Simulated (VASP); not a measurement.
# LaReN3 (Pm-3m) in VASP: further runs, part 2 of 2

VASP 6.6.1. The steps go on from the part before.

## 3. Single point, PBEsol

INCAR

```
ALGO     = Normal         # electronic algorithm
EDIFF    = 1E-6           # SCF threshold, eV
ENCUT    = 600            # plane-wave cutoff, eV
GGA      = PS             # functional
GGA_COMPAT= F            
ISIF     = 2              # what is computed and relaxed
ISMEAR   = 0              # smearing method
LASPH    = T              # aspherical terms in the spheres
LCHARG   = F              # write CHGCAR
LMAXMIX  = 6              # l up to which the mixer works
LREAL    = F              # projectors in reciprocal space
LWAVE    = F              # write WAVECAR
NBANDS   = 82             # bands
NELM     = 200            # most SCF steps
PREC     = Accurate       # precision mode
SIGMA    = 0.05           # smearing width, eV
```

KPOINTS

```
Automatic mesh
0
Gamma
  4 4 4
  0.5 0.5 0.5
```

POSCAR

```
LaReN3
1.0
   -3.9221155874      3.9221155874      3.9221155874
    3.9221155874     -3.9221155874      3.9221155874
    3.9221155874      3.9221155874     -3.9221155874
La N Re
4 12 4
Direct
    0.0000000000      0.5000000000      0.5000000000
    0.5000000000      0.0000000000      0.5000000000
    0.5000000000      0.5000000000      0.0000000000
    0.0000000000      0.0000000000      0.0000000000
    0.5000000000      0.7500000000      0.7500000000
    0.0000000000      0.2500000000      0.7500000000
    0.0000000000      0.7500000000      0.2500000000
    0.5000000000      0.2500000000      0.2500000000
    0.7500000000      0.5000000000      0.7500000000
    0.2500000000      0.0000000000      0.7500000000
    0.2500000000      0.5000000000      0.2500000000
    0.7500000000      0.0000000000      0.2500000000
    0.7500000000      0.7500000000      0.5000000000
    0.2500000000      0.2500000000      0.5000000000
    0.2500000000      0.7500000000      0.0000000000
    0.7500000000      0.2500000000      0.0000000000
    0.5000000000      0.5000000000      0.5000000000
    0.0000000000      0.0000000000      0.5000000000
    0.0000000000      0.5000000000      0.0000000000
    0.5000000000      0.0000000000      0.0000000000
```

Potentials or basis: VASP PAW PBE potentials, release 64 (La, N, Re).

Started as:

```console
> cat potpaw_PBE.64/La/POTCAR potpaw_PBE.64/N/POTCAR potpaw_PBE.64/Re/POTCAR > POTCAR
> mpirun -np 1 vasp_std > vasp.out
```

OUTCAR:

```text
EDIFF = 1E-6
   ENCUT = 600
   GGA = PS
   ISIF = 2
   ISMEAR = 0
   LASPH = T
   LREAL = F
   NELM = 200
   PREC = Accurate

 ion  position               nearest neighbor table
   1  0.000  0.500  0.500-  17 3.40  18 3.40  19 3.40  20 3.40  19 3.40  18 3.40  17 3.40  20 3.40

   2  0.500  0.000  0.500-  17 3.40  18 3.40  19 3.40  20 3.40  20 3.40  17 3.40  18 3.40  19 3.40

   3  0.500  0.500  0.000-  17 3.40  18 3.40  19 3.40  20 3.40  17 3.40  20 3.40  19 3.40  18 3.40
[... 9 lines left out ...]
  11  0.250  0.500  0.250-  17 1.96  19 1.96
  12  0.750  0.000  0.250-  18 1.96  20 1.96
  13  0.750  0.750  0.500-  17 1.96  18 1.96
  14  0.250  0.250  0.500-  17 1.96  18 1.96
  15  0.250  0.750  0.000-  19 1.96  20 1.96
  16  0.750  0.250  0.000-  19 1.96  20 1.96
  17  0.500  0.500  0.500-   5 1.96   8 1.96   9 1.96  11 1.96  13 1.96  14 1.96   3 3.40   4 3.40
                             1 3.40   2 3.40   3 3.40   2 3.40   1 3.40   4 3.40
  18  0.000  0.000  0.500-   6 1.96   7 1.96  10 1.96  12 1.96  13 1.96  14 1.96   3 3.40   4 3.40
                             1 3.40   2 3.40   4 3.40   1 3.40   2 3.40   3 3.40
  19  0.000  0.500  0.000-   6 1.96   7 1.96   9 1.96  11 1.96  15 1.96  16 1.96   3 3.40   4 3.40
                             1 3.40   2 3.40   1 3.40   4 3.40   3 3.40   2 3.40
  20  0.500  0.000  0.000-   5 1.96   8 1.96  10 1.96  12 1.96  15 1.96  16 1.96   3 3.40   4 3.40
[... 207 lines left out ...]
      6      -7.8241      2.00000
[... 475 lines left out ...]
     77      11.6946      0.00000
     78      11.7884      0.00000
 [bands above 78 left out]

------------------------ aborting loop because EDIFF is reached ----------------------------------------

  FORCE on cell =-STRESS in cart. coord.  units (eV):
  Direction    XX          YY          ZZ          XY          YZ          ZX
  --------------------------------------------------------------------------------------
  -------------------------------------------------------------------------------------
  Total        3.7158491      3.7158491      3.7158491      0.0000000      0.0000000      0.0000000
  in kB       24.6687698     24.6687698     24.6687698      0.0000000      0.0000000      0.0000000
  external PRESSURE =      24.6687698 kB  Pullay stress =       0.0000000 kB

 VOLUME and BASIS-vectors are now :
 -----------------------------------------------------------------------------
  energy-cutoff  :      600.00
  volume of cell :      241.34
      direct lattice vectors                 reciprocal lattice vectors
    -3.922115587  3.922115587  3.922115587     0.000000000  0.127482219  0.127482219
     3.922115587 -3.922115587  3.922115587     0.127482219  0.000000000  0.127482219
     3.922115587  3.922115587 -3.922115587     0.127482219  0.127482219  0.000000000

 POSITION                                       TOTAL-FORCE (eV/Angst)
 -----------------------------------------------------------------------------------
      3.92212      0.00000      0.00000         0.000000      0.000000      0.000000
      0.00000      3.92212      0.00000         0.000000     -0.000000      0.000000
      0.00000      0.00000      3.92212        -0.000000      0.000000      0.000000
      0.00000      0.00000      0.00000         0.000000      0.000000     -0.000000
      3.92212      1.96106      1.96106        -0.000000     -0.000000     -0.000000
      3.92212      1.96106     -1.96106        -0.000000     -0.000000     -0.000000
[... 12 lines left out ...]
      1.96106     -1.96106      1.96106         0.000000     -0.000000      0.000000
     -1.96106      1.96106      1.96106        -0.000000      0.000000      0.000000
 -----------------------------------------------------------------------------------
    total drift:                                0.000000      0.000000     -0.000000

  FREE ENERGIE OF THE ION-ELECTRON SYSTEM (eV)
  ---------------------------------------------------
  free  energy   TOTEN  =      -195.1270879614 eV

  energy  without entropy=     -195.1113163961  energy(sigma->0) =     -195.11920218
```

Wall time 15 min (1 thread of Intel Xeon 8259CL, shared host); peak memory 0.45 GiB.

Results:

```
Free energy            : -195.1271 eV
Pressure               : 2.5 GPa
Band gap on the k mesh : zero (bands 66 and 67 overlap by 0.87 eV)
```

Levels at points of the mesh, in eV from the Fermi level:
| k point | band 65 | band 66 | band 67 | band 68 | band 69 | band 70 |
| --- | --- | --- | --- | --- | --- | --- |
| (0.12, 0.12, 0.12) | -0.88 | -0.84 | -0.84 | 1.02 | 1.02 | 1.02 |

Caveat: the PAW data sets were made with another functional, which shifts forces and pressure a little; spin-orbit coupling is left out, which moves the levels of the heavy elements.

## 4. Relaxation of cell and atoms, PBEsol

This run uses another cell than the first one, of 12.08 Å³/atom.

INCAR

```
SYSTEM = LaReN3
PREC = Accurate
ENCUT = 600
EDIFF = 1E-7
ISMEAR = 0
SIGMA = 0.05
LREAL = .False.
LASPH = .True.
NELM = 200
ALGO = Normal
ISIF = 3
LWAVE = .False.
LCHARG = .False.
GGA = PS
IBRION = 2
NSW = 100
EDIFFG = -0.005
GGA_COMPAT = .False.
NELMIN = 4
LMAXMIX = 6
```

KPOINTS

```
Automatic mesh
0
Gamma
  8 8 8
  0 0 0
```

POSCAR

```
LaReN3
1.0
    3.9240523935      0.0000000000      0.0000000000
    0.0000000000      3.9240523935      0.0000000000
    0.0000000000      0.0000000000      3.9240523935
La N Re
1 3 1
Direct
    0.0000000000      0.0000000000      0.0000000000
    0.0000000000      0.5000000000      0.5000000000
    0.5000000000      0.0000000000      0.5000000000
    0.5000000000      0.5000000000      0.0000000000
    0.5000000000      0.5000000000      0.5000000000
```

Started as:

```console
> cat potpaw_PBE.64/La/POTCAR potpaw_PBE.64/N/POTCAR potpaw_PBE.64/Re/POTCAR > POTCAR
> mpirun -np 1 vasp_std > vasp.out
```

Run time: 2.7 min. Hardware: 1 thread of Intel Xeon 8259CL, shared host; peak memory 0.24 GiB.

It converged, with:

```
Free energy                           : -48.7851 eV
Relaxed volume                        : 12.17 Å³/atom
Relaxed cell                          : a = 3.934 Å, b = 3.934 Å, c = 3.934 Å, α = 90.00°, β = 90.00°, γ = 90.00°
Space group after relaxing (to 0.1 Å) : Pm-3m (No. 221)
Energy gained by relaxing             : 0.6 meV/atom
Ionic steps                           : 3
Pressure after relaxing               : 0.0 GPa
Band gap on the k mesh                : zero (an odd number of electrons rules out a gap without spin polarisation)
```

Step by step:
```
step  energy change (eV)  largest force (eV/Å)  pressure (GPa)  volume (Å³)
   1              0.0000                0.0000            2.08        60.42
   2              0.0091                0.0000           -4.05        61.80
   3             -0.0029                0.0000            0.00        60.87
```

Final structure:
```
La N Re
1.0
     3.93377    0.00000    0.00000
     0.00000    3.93377    0.00000
     0.00000    0.00000    3.93377
La N Re
1 3 1
Direct
  0.00000 0.00000 0.00000
  0.00000 0.50000 0.50000
  0.50000 0.00000 0.50000
  0.50000 0.50000 0.00000
  0.50000 0.50000 0.50000
```

Levels at points of the mesh, in eV from the Fermi level:
```
           k point  band 12  band 13  band 14  band 15  band 16  band 17  band 18  band 19  band 20
(0.00, 0.00, 0.00)    -2.82    -2.82    -2.53    -2.53    -2.53    -0.86    -0.86    -0.86     0.94
(0.50, 0.00, 0.00)    -4.78    -4.08    -3.53    -2.63    -1.56    -1.56     1.56     1.56     2.26
(0.50, 0.50, 0.00)    -6.01    -2.95    -2.46    -2.46    -0.78     1.38     1.61     1.61     2.46
(0.50, 0.50, 0.50)    -6.13    -6.13    -0.73    -0.73    -0.73     2.21     2.21     2.21     2.86
```

Caveat: the PAW data sets were made with another functional, which shifts forces and pressure a little; spin-orbit coupling is left out, which moves the levels of the heavy elements; an odd number of electrons without spin polarisation forces a metal; a magnetic or distorted state may lie lower.

## 5. Overview

```tsv
task	spin	cell	k mesh	smearing	gap on the mesh (eV)	pressure (GPa)
single point	collinear	a = 3.968 Å, 5 atoms, atomic positions A	4 × 4 × 4	gaussian 0.1 eV	none	-6.2
single point	off	a = 6.793 Å, angles 109.5°, 20 atoms, atomic positions B	4 × 4 × 4, shifted	gaussian 0.05 eV	none	2.5
relaxation of cell and atoms	off	relaxed from a = 3.924 Å, 5 atoms, atomic positions A	8 × 8 × 8	gaussian 0.05 eV	none	0.0
```

Alike in all rows: level PBEsol; potentials or basis VASP PAW PBE potentials, release 64 (La, N, Re); cutoff (eV) 600.

Caveats: some runs use coarse meshes; the PAW data sets were made with another functional, which shifts forces and pressure a little; spin-orbit coupling is left out, which moves the levels of the heavy elements; an odd number of electrons without spin polarisation forces a metal (at least some runs); a magnetic or distorted state may lie lower (at least some runs).

Absolute energies hang on the potentials; compare differences alone.
